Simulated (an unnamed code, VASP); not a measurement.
# Cross-check of TaC between VASP and the unnamed code

One calculation is typed for both programs; each brings its own data sets. How far apart do they land? The cell is taken from a series of runs on this material, whose earlier steps may have relaxed, scaled, displaced or heated it; both programs get it as it stands.

Main program and level: unnamed code; plane waves, with VASP 6.6.1 beside it; LDA.

**1. Set-up**

It takes space group Fm-3m (No. 225, cubic). Conventional cell: a = 4.443 Å, b = 4.443 Å, c = 4.443 Å, α = 90.00°, β = 90.00°, γ = 90.00°. C has 6 Ta at 2.22 Å nearest. Nearest to Ta lie 6 C at 2.22 Å. Farther neighbours are not listed.

Coordinates:

```cif
data_structure
_symmetry_space_group_name_H-M 'P 1'
_symmetry_Int_Tables_number 1
_cell_length_a 3.1417
_cell_length_b 3.1417
_cell_length_c 3.1417
_cell_angle_alpha 60.000
_cell_angle_beta 60.000
_cell_angle_gamma 60.000
_cell_volume 21.93
loop_
_atom_site_label
_atom_site_type_symbol
_atom_site_fract_x
_atom_site_fract_y
_atom_site_fract_z
_atom_site_occupancy
C1 C 0.50000 0.50000 0.50000 1
Ta2 Ta 0.00000 0.00000 0.00000 1
```

**2. VASP: zone-centre phonons, LDA, pair 1**

Second derivatives magnify differences that forces hide, and they need a tight electronic threshold.

Lines of VASP's logs that name or quote its potential files are left out.

File INCAR:

```
SYSTEM = TaC
PREC = Accurate
ENCUT = 600
EDIFF = 1E-08
NELM = 120
ISMEAR = 1
SIGMA = 0.2
LREAL = .FALSE.
ALGO = Normal
GGA = CA
NBANDS = 13
LASPH = .TRUE.
LORBIT = 11
LWAVE = .FALSE.
LCHARG = .FALSE.
ISIF = 2
IBRION = 8
GGA_COMPAT = .FALSE.
KPAR = 2
```

File POSCAR:

```
TaC
1.0
    0.0000000000      2.2214999382      2.2214999382
    2.2214999382      0.0000000000      2.2214999382
    2.2214999382      2.2214999382      0.0000000000
C Ta
1 1
Direct
    0.5000000000      0.5000000000      0.5000000000
    0.0000000000      0.0000000000      0.0000000000
```

File KPOINTS:

```
Automatic mesh
0
Gamma
16 16 16
0 0 0
```

The projector-augmented-wave data sets are C and Ta_pv (LDA family, release 64).

Command:

```sh
mpirun -np 2 vasp_std
```

Numbers of over 12 decimals in the logs are rounded to 6 here.

Output:

```text
[banner, memory and clock lines left out]
running    2 mpi-ranks, on    1 nodes
 distrk:  each k-point on    1 cores,    2 groups
 distr:  one band on    1 cores,    1 groups

 POSCAR found type information on POSCAR C Ta
 POSCAR found :  2 types and       2 ions
 LDA part: xc-table for (Slater(with rela. corr.)+CA(PZ))
 , standard interpolation
 POSCAR, INCAR and KPOINTS ok, starting setup
 FFT: planning ... GRIDC
 FFT: planning ... GRID_SOFT
 FFT: planning ... GRID
 WAVECAR not read
 entering main loop
       N       E                     dE             d eps       ncg     rms          rms(c)
DAV:   1     0.854269900005E+02    0.85427E+02   -0.87492E+03  3770   0.127E+03
DAV:   2    -0.247199382294E+02   -0.11015E+03   -0.10503E+03  4540   0.314E+02
DAV:   3    -0.277581758166E+02   -0.30382E+01   -0.29991E+01  4626   0.467E+01
DAV:   4    -0.277831078051E+02   -0.24932E-01   -0.24908E-01  4123   0.443E+00
DAV:   5    -0.277832803963E+02   -0.17259E-03   -0.17259E-03  4580   0.346E-01    0.247E+01
DAV:   6    -0.243791903067E+02    0.34041E+01   -0.94585E+00  4350   0.271E+01    0.904E+00
DAV:   7    -0.243274307830E+02    0.51760E-01   -0.45150E-01  4385   0.529E+00    0.589E+00
DAV:   8    -0.242949127727E+02    0.32518E-01   -0.11820E-01  4460   0.244E+00    0.105E+00
DAV:   9    -0.242893407638E+02    0.55720E-02   -0.14686E-02  4380   0.742E-01    0.115E-01
DAV:  10    -0.242893065541E+02    0.34210E-04   -0.73892E-04  4610   0.325E-01    0.460E-02
DAV:  11    -0.242892511752E+02    0.55379E-04   -0.10035E-04  4435   0.858E-02    0.789E-03
DAV:  12    -0.242892517317E+02   -0.55654E-06   -0.10944E-05  4405   0.280E-02    0.468E-03
DAV:  13    -0.242892517118E+02    0.19954E-07   -0.71931E-08  4683   0.265E-03    0.397E-03
DAV:  14    -0.242892516069E+02    0.10483E-06   -0.22213E-07  4395   0.308E-03    0.473E-04
DAV:  15    -0.242892516079E+02   -0.10057E-08   -0.10074E-08  2654   0.798E-04
   1 F= -.24289252E+02 E0= -.24290167E+02  d E =0.274749E-02
 Linear response reoptimize wavefunctions to high precision
DAV:   1    -0.242892516081E+02   -0.13347E-09   -0.10106E-09  3049   0.251E-04
DAV:   2    -0.242892516081E+02    0.10914E-10   -0.12592E-10  2045   0.864E-05
 Linear response DOF=           2
 Linear response progress:
  Degree of freedom:   1/  2
       N       E                     dE             d eps       ncg     rms          rms(c)
RMM:   1    -0.124152684540E+00   -0.12415E+00    0.27081E-02 19850   0.216E+00
RMM:   2    -0.119321326230E+00    0.48314E-02   -0.33995E-03 15614   0.402E-01    0.157E-01
RMM:   3    -0.119596028016E+00   -0.27470E-03   -0.91184E-04 13733   0.187E-01    0.729E-02
RMM:   4    -0.120453321362E+00   -0.85729E-03   -0.47860E-04 14470   0.130E-01    0.164E-02
RMM:   5    -0.120480002479E+00   -0.26681E-04   -0.19356E-05 16150   0.337E-02    0.334E-03
RMM:   6    -0.120489574444E+00   -0.95720E-05   -0.14436E-06 16237   0.768E-03    0.125E-03
RMM:   7    -0.120480596233E+00    0.89782E-05   -0.18281E-07 16434   0.237E-03    0.229E-04
RMM:   8    -0.120482759245E+00   -0.21630E-05   -0.33596E-08 16967   0.788E-04    0.118E-04
RMM:   9    -0.120481671707E+00    0.10875E-05    0.48057E-09 16467   0.288E-04    0.148E-05
RMM:  10    -0.120481561212E+00    0.11050E-06   -0.11181E-08 18488   0.957E-05    0.850E-06
RMM:  11    -0.120481621942E+00   -0.60730E-07   -0.10100E-08 17441   0.324E-05    0.155E-06
RMM:  12    -0.120481641363E+00   -0.19421E-07    0.16210E-09 17134   0.141E-05    0.626E-07
RMM:  13    -0.120481641056E+00    0.30645E-09    0.10150E-09 10986   0.742E-06    0.279E-07
 first order change of Fermi-energy   0.11121E-03
 force on displaced ion       1 direction 1 : -12.739   0.000   0.000
 Linear response progress:
  Degree of freedom:   2/  2
       N       E                     dE             d eps       ncg     rms          rms(c)
RMM:   1    -0.140376232354E+00   -0.14038E+00    0.10858E+01  9399   0.261E+01
RMM:   2    -0.169451237537E+00   -0.29075E-01   -0.29597E-02 14416   0.161E+00    0.119E-01
RMM:   3    -0.168459001004E+00    0.99224E-03   -0.13496E-03 16438   0.253E-01    0.578E-02
RMM:   4    -0.167757368646E+00    0.70163E-03   -0.22837E-04 17611   0.110E-01    0.211E-02
RMM:   5    -0.167546810096E+00    0.21056E-03   -0.23217E-05 17803   0.276E-02    0.401E-03
RMM:   6    -0.167540321614E+00    0.64885E-05   -0.42431E-06 17625   0.926E-03    0.105E-03
RMM:   7    -0.167536244858E+00    0.40768E-05   -0.29539E-06 18451   0.313E-03    0.396E-04
RMM:   8    -0.167537690722E+00   -0.14459E-05   -0.55707E-07 18376   0.134E-03    0.119E-04
RMM:   9    -0.167538779573E+00   -0.10889E-05   -0.52943E-07 18139   0.623E-04    0.507E-05
RMM:  10    -0.167539352394E+00   -0.57282E-06   -0.23095E-07 17336   0.354E-04    0.189E-05
RMM:  11    -0.167539539396E+00   -0.18700E-06   -0.13999E-07 18732   0.193E-04    0.682E-06
RMM:  12    -0.167539593763E+00   -0.54367E-07   -0.58593E-08 19064   0.106E-04    0.158E-06
RMM:  13    -0.167539567486E+00    0.26277E-07   -0.36448E-08 17123   0.646E-05    0.432E-06
RMM:  14    -0.167539593059E+00   -0.25574E-07   -0.15951E-08 15284   0.413E-05    0.351E-06
RMM:  15    -0.167539618785E+00   -0.25726E-07   -0.69255E-09 16155   0.286E-05    0.234E-06
RMM:  16    -0.167539620991E+00   -0.22058E-08   -0.77395E-10 10686   0.180E-05    0.258E-06
 first order change of Fermi-energy   0.28390E-03
 force on displaced ion       2 direction 1 : -12.736   0.000   0.000
 Linear response finished
```

From OUTCAR (step 2):

```text
ion  position               nearest neighbor table
   1  0.500  0.500  0.500-   2 2.22   2 2.22   2 2.22   2 2.22   2 2.22   2 2.22
   2  0.000  0.000  0.000-   1 2.22   1 2.22   1 2.22   1 2.22   1 2.22   1 2.22

  LATTYP: Found a face centered cubic cell.
 ALAT       =     4.4429998764

 Subroutine GETGRP returns: Found 48 space group operations
 (whereof 48 operations were pure point group operations)

The static configuration has the point symmetry O_h .

 Found    145 irreducible k-points:

   k-points           NKPTS =    145   k-points in BZ     NKDIM =    145   number of bands    NBANDS=     13

   dimension x,y,z NGX =    28 NGY =   28 NGZ =   28
   dimension x,y,z NGXF=    56 NGYF=   56 NGZF=   56

   ENCUT  =  600.0 eV  44.10 Ry    6.64 a.u.   6.27  6.27  6.27*2*pi/ulx,y,z

   NELECT =      15.0000    total number of electrons

 k-points in reciprocal lattice and weights: Automatic mesh
   0.00000000  0.00000000  0.00000000       0.000
   0.06250000  0.00000000  0.00000000       0.002
   0.12500000  0.00000000  0.00000000       0.002
   0.18750000  0.00000000  0.00000000       0.002
   0.25000000  0.00000000  0.00000000       0.002
   0.31250000  0.00000000  0.00000000       0.002
   0.37500000  0.00000000  0.00000000       0.002
   0.43750000  0.00000000  0.00000000       0.002
   0.50000000  0.00000000  0.00000000       0.001
[...]
-0.31250000  0.50000000  0.18750000       0.003
  -0.25000000  0.50000000  0.25000000       0.001

 average (electrostatic) potential at core
       1 -50.8239       2 -35.5210

  Total       -0.7152612     -0.7152612     -0.7152612      0.0000000     -0.0000000      0.0000000
  in kB      -52.2644439    -52.2644439    -52.2644439      0.0000000     -0.0000000      0.0000000
  external PRESSURE =     -52.2644439 kB  Pullay stress =       0.0000000 kB

  energy-cutoff  :      600.00
  volume of cell :       21.93
      direct lattice vectors                 reciprocal lattice vectors
     0.000000000  2.221499938  2.221499938    -0.225073155  0.225073155  0.225073155
     2.221499938  0.000000000  2.221499938     0.225073155 -0.225073155  0.225073155
     2.221499938  2.221499938  0.000000000     0.225073155  0.225073155 -0.225073155

 POSITION                                       TOTAL-FORCE (eV/Angst)
 -----------------------------------------------------------------------------------
      2.22150      2.22150      2.22150         0.000000      0.000000      0.000000
      0.00000      0.00000      0.00000        -0.000000     -0.000000     -0.000000
 -----------------------------------------------------------------------------------
    total drift:                                0.000000      0.000000      0.000000

 Eigenvectors and eigenvalues of the dynamical matrix
 ----------------------------------------------------

   1 f  =   16.625674 THz   104.462191 2PiTHz  554.572792 cm-1    68.758232 meV
             X         Y         Z           dx          dy          dz
      2.221500  2.221500  2.221500     0.000000    0.968383    0.000000
      0.000000  0.000000  0.000000     0.000000   -0.249468    0.000000

   2 f  =   16.625674 THz   104.462191 2PiTHz  554.572792 cm-1    68.758232 meV
             X         Y         Z           dx          dy          dz
      2.221500  2.221500  2.221500     0.968383    0.000000    0.000000
      0.000000  0.000000  0.000000    -0.249468    0.000000    0.000000

   3 f  =   16.625674 THz   104.462191 2PiTHz  554.572792 cm-1    68.758232 meV
             X         Y         Z           dx          dy          dz
      2.221500  2.221500  2.221500     0.000000    0.000000    0.968383
      0.000000  0.000000  0.000000     0.000000    0.000000   -0.249468

   4 f/i=    0.000418 THz     0.002626 2PiTHz    0.013940 cm-1     0.001728 meV
             X         Y         Z           dx          dy          dz
      2.221500  2.221500  2.221500    -0.249468    0.000000    0.000000
      0.000000  0.000000  0.000000    -0.968383    0.000000    0.000000

   5 f/i=    0.000418 THz     0.002626 2PiTHz    0.013940 cm-1     0.001728 meV
             X         Y         Z           dx          dy          dz
      2.221500  2.221500  2.221500     0.000000    0.000000   -0.249468
      0.000000  0.000000  0.000000     0.000000    0.000000   -0.968383

   6 f/i=    0.000418 THz     0.002626 2PiTHz    0.013940 cm-1     0.001728 meV
             X         Y         Z           dx          dy          dz
      2.221500  2.221500  2.221500     0.000000   -0.249468    0.000000
      0.000000  0.000000  0.000000     0.000000   -0.968383    0.000000

 ELASTIC MODULI CONTR FROM IONIC RELAXATION (kBar)
 Direction    XX          YY          ZZ          XY          YZ          ZX
 --------------------------------------------------------------------------------
 XX           0.0000      0.0000      0.0000      0.0000      0.0000      0.0000
 YY           0.0000      0.0000      0.0000      0.0000      0.0000      0.0000
 ZZ           0.0000      0.0000      0.0000      0.0000      0.0000      0.0000
 XY           0.0000      0.0000      0.0000      0.0000      0.0000      0.0000
 YZ           0.0000      0.0000      0.0000      0.0000      0.0000      0.0000
 ZX           0.0000      0.0000      0.0000      0.0000      0.0000      0.0000
 --------------------------------------------------------------------------------
```

**3. The unnamed code: zone-centre phonons, LDA, pair 1**

The unnamed code runs on its PAW soft_1 files.

The same cell, functional (in two slightly different forms), mesh and smearing now go to the unnamed code, which takes its cutoff from its data sets.

File input.yaml:

```yaml
crystal:
  lattice:
    - [0.0, 2.2214999382, 2.2214999382]
    - [2.2214999382, 0.0, 2.2214999382]
    - [2.2214999382, 2.2214999382, 0.0]
  atoms:
    - { symbol: C, position: [0.5, 0.5, 0.5] }
    - { symbol: Ta, position: [0.0, 0.0, 0.0] }
kpoints:
  mp_grid: { grid: [16, 16, 16] }
hamiltonian:
  xc: lda
  pseudopotentials: { kind: paw, paw: { folder: soft_1 }, xc_functional: pbe }
scf:
  occupations: { method: methfessel_paxton, width: 0.2 }
output:
  eigenvalues: true
phonons:
  method: dfpt
```

Command:

```sh
dft run input.yaml --threads 4 --pin off --max-ram 10240MiB --backend cpu --events-out ev --progress --plain --runs-dir out
```

Output:

```text
Engine: dft, x86_64-unknown-linux-gnu
Pseudopotentials: kind: paw
Pseudopotential: C, paw, valence charge 4, recommended cutoff 420 eV (normal), soft_1/C.paw
Pseudopotential: Ta, paw, valence charge 13, recommended cutoff 420 eV (normal), soft_1/Ta.paw
Functional definition: SPW92
  exchange = slater_x
  correlation = pw_c
Crystal: 2 atoms, lattice volume = 21.926 Å³
Basis set: ecut = 420 eV, 411 PW (Γ), exchange–correlation on 48×48×48 points (8 copies of the dense FFT grid, shifted against one another)
Bands: 13, of which v1, the nominal top of the filled ones, is band 9 counted from 1 (8 counted from 0)
Symmetry: 48 space group operations
k-points: 349 of 4096 (irreducible under 8 space group operations, time reversal used)
Non-local potential: C, projectors of the file, l = 0: 2, l = 1: 2, l = 2: 1
Non-local potential: Ta, projectors of the file, l = 0: 3, l = 1: 2, l = 2: 2, l = 3: 1
PAW form: soft (Blöchl's): semilocal exchange-correlation on the pseudo side does not see the compensation charge
PAW frozen core: C, regenerated for the run's functional, and the local potential with it (the file was generated under x = pbe(κ = 0.804, μ = 0.219515), c = pbe(β = 0.066725))
PAW frozen core: Ta, regenerated for the run's functional, and the local potential with it (the file was generated under x = pbe(κ = 0.804, μ = 0.219515), c = pbe(β = 0.066725))
PAW one-centre angular grid: C, 110 points (default); XC on 64 Gauss nodes
PAW one-centre angular grid: Ta, 590 points (default); XC on 64 Gauss nodes
Initial density: superposition of atomic densities (chi_scale 0.1, normalization cell, long waves kept (reshape's long-wave potential 0.00 eV rms))
Initial wavefunctions: pseudopotential atomic-orbital guess
Functional: x = slater, c = lda
SCF iter   1: F=—  HF=-9928.617758 eV  |F-HF|=—  |Δ(HF+E_count)|=         —  Δρ=1.07e-1  dr2=3.49e0  ethr=3.10e-3  ⟨swp⟩=5.0  Hψ=49236  notcnv=0
automatic band count: the SCF goes on with 17 bands, as 13 were too few: they end inside the smearing window of the response
preconditioner: auto → none  [metal: Δε(μ)=0.023 eV  Ē_g=15.256 eV  σ=0.200 eV  W_gap=0.10  n_scr=8 (ndim 8)  ℏωp=23.8 eV  f_vac=0.000  D(μ)=0.68/eV (n_scr^D=0)  sad-step TF]
SCF iter   2: F=—  HF=-9928.229577 eV  |F-HF|=—  |Δ(HF+E_count)|=   3.88e-1  S|Δr|=    0.00e0  Δρ=7.91e-2  dr2=1.94e0  ethr=3.10e-3  ⟨swp⟩=1.6  Hψ=9038  notcnv=0  defer=252
SCF iter   3: F=—  HF=-9927.749787 eV  |F-HF|=—  |Δ(HF+E_count)|=   4.80e-1  S|Δr|=    0.00e0  Δρ=1.82e-2  dr2=9.89e-2  ethr=3.10e-3  ⟨swp⟩=2.0  Hψ=8252  notcnv=0  defer=252
SCF iter   4: F=—  HF=-9927.724409 eV  |F-HF|=—  |Δ(HF+E_count)|=   2.54e-2  S|Δr|=    0.00e0  Δρ=8.27e-4  dr2=7.65e-5  ethr=5.82e-4  ⟨swp⟩=1.1  Hψ=8601  notcnv=0  defer=884
SCF iter   5: F=—  HF=-9927.724460 eV  |F-HF|=—  |Δ(HF+E_count)|=   5.18e-5  S|Δr|=    0.00e0  Δρ=1.00e-4  dr2=1.15e-6  ethr=4.50e-7  ⟨swp⟩=2.1  Hψ=6747  notcnv=0  defer=890
SCF iter   6: F=—  HF=-9927.724460 eV  |F-HF|=—  |Δ(HF+E_count)|=   5.16e-7  S|Δr|=    0.00e0  Δρ=1.45e-5  dr2=3.13e-8  ethr=6.77e-9  ⟨swp⟩=2.5  Hψ=7585  notcnv=0  defer=930
SCF iter   7: F=—  HF=-9927.724460 eV  |F-HF|=—  |Δ(HF+E_count)|=   4.43e-9  S|Δr|=    0.00e0  Δρ=2.49e-6  dr2=1.06e-9  ethr=1.84e-10  ⟨swp⟩=2.2  Hψ=6949  notcnv=0  defer=930
SCF iter   8: F=-9927.724460 eV  HF=-9927.724460 eV  |F-HF|=1.82e-12  |Δ(HF+E_count)|=  1.26e-10  S|Δr|=    0.00e0  Δρ=2.14e-7  dr2=5.72e-12  ethr=1.00e-12  ⟨swp⟩=9.9  Hψ=31028  notcnv=0
SCF 1 converged in 8 iterations: F = -9927.724460 eV  dr2 = 5.72e-12
  greatest PAW one-centre occupation: 0.999 electrons in one spin orbital (limit 2), on the Ta atom at site 1 (counted from 0), in its partial waves of l = 0
DFPT response loops at Γ: preconditioner auto → Kerker (q_TF=auto, 2.615 Å⁻¹) (partly filled bands, converged f_vac=0.000); β = 1.00, the filter's whole step (`scf.mixing.beta` (0.50) is not read by the response loops under this deck's `scf.mixing.preconditioner`; to damp them name `kerker` or `kerker_dos`, under which they read `scf.mixing.beta`, and type it under 1.00, their step now; both keys bind the ground state too); Broyden in place of MSR1
SCF converged after 8 iterations
Stability not checked: this state was not tested for a lower state beside it, because cold or Methfessel-Paxton smearing, or corrected tetrahedra, fill the levels in a way that the test cannot read (fill_not_monotonic; see scf.lower_state_search)
Free energy (F): -9927.724460 eV
Harris-Foulkes:  -9927.724460 eV  (|F-HF|=1.82e-12)
Internal energy: -9927.727378 eV  (E = F + TS)
E sigma→0 (E₀):  -9927.725189 eV
Entropy (-TS):   0.002918 eV (1.459 meV/atom)
Fermi energy:    19.694931 eV
--- Per-component energies (eV) ---
  E_band       = -68.132381
  E_kinetic    = 481.110567
  E_local      = -547.490271  (includes V_loc(G=0)·N_el)
  E_nonlocal   = 18.633513
  E_hartree    = 194.701275
  E_xc         = -366.681789
  E_vxc        = -293.736616  (∫ρ·V_xc dr)
  E_paw        = -8150.173171  (= ΣΔE_a)
  E_vpaw       = -116.052222  (= ΣTr[D̂ρ^β])
  E_aug_tail   = 0.000122  (compensation charges beyond the density's cutoff)
  E_ewald      = -1558.149453
  E_core_change = 0.321830  (= ΣΔE_core)
  E_smearing   = 0.002918  (= −TS)
  E_closure    = 0.000000  (closes the sum)
  Σ components = -9927.724460   (vs F -9927.724460, Δ=0.00e0)
--- Band table (eV; the first three rows and the last of 349) ---
  k-point 0: bands = [... 5 lower, 18.3576, 18.3576, 18.3576, 19.2653, 19.2653, 19.2653, 20.3798, 20.3798, ... 4 higher]
  k-point 1: bands = [... 5 lower, 17.7746, 18.1193, 18.1193, 18.8742, 18.8742, 19.6197, 21.2296, 21.2296, ... 4 higher]
  k-point 2: bands = [... 5 lower, 16.7585, 17.2575, 17.2575, 19.0321, 19.0321, 20.0399, 22.5838, 22.5838, ... 4 higher]
  k-point 348: bands = [... 5 lower, 14.4263, 14.7754, 14.7754, 21.3475, 21.3475, 23.8520, 24.7315, 26.2531, ... 4 higher]
--- Phonons (Γ-DFPT): 2 representative perturbations + reference, on 349 of 4096 k-points (Σ response iterations 6) ---
  k mesh reduced under 8 symmetry operations, with k and −k counted as one. Each operation leaves every solved perturbation unchanged. A smaller set is not used because it would not reduce the number of displacements times k-points to solve
  ASR residual: 1.423e-4 → 0.000e0 eV/Å²; symmetrization residual: 1.056e-6 eV/Å²
  ASR residual per site (eV/Å²): 1.42e-4 6.50e-5
  Γ frequencies (cm⁻¹): 0.00 0.00 0.00 552.43 552.43 552.43
  non-analytic LO–TO correction: not included (Born effective charges unavailable; polar crystals: no LO–TO splitting at Γ)
```

The job ended after 7.2 s (4 threads of AMD EPYC 7B13 (Zen 3), shared host; peak memory 0.65 GiB).

The column dr2 measures how far the density is from self-consistency, as an energy; F and HF (Harris–Foulkes) agree once it is small.

**4. Side by side**

Known differences besides the potentials themselves: the two LDA forms differ slightly; the data sets hold 17 valence electrons in the unnamed code (on its PAW soft_1 files) and 15 in VASP; the cutoff is 420 eV in the unnamed code and 600 eV in VASP; VASP's log shows a relativistic correction to its local exchange, the unnamed code's none. Total energies have different zeros and are not compared.

Both answers:

```csv
quantity,unnamed code,VASP,difference
optical mode 1 to 3 (cm⁻¹),552.4,554.6,-0.39 %
```

Modes are paired by rising frequency, not by their patterns, so a pair may set unlike modes beside each other; they are those without the splitting of longitudinal modes.

[end of part 1 of 2]

[Lines on the potential files, build, host, timing and source positions are cut from VASP's logs without a mark.]

[Logs are printed without paths, hosts, clocks, repeated set-up lines and the standing remarks that a program may print on its own settings, such as how far it seeks lower states.]

[Hosts, paths, dates, database ids (printed as entryN), source tags and the programs' standing remarks are cut or masked in the printed files.]

[VASP runs that did not converge can be left out without a line of their own.]
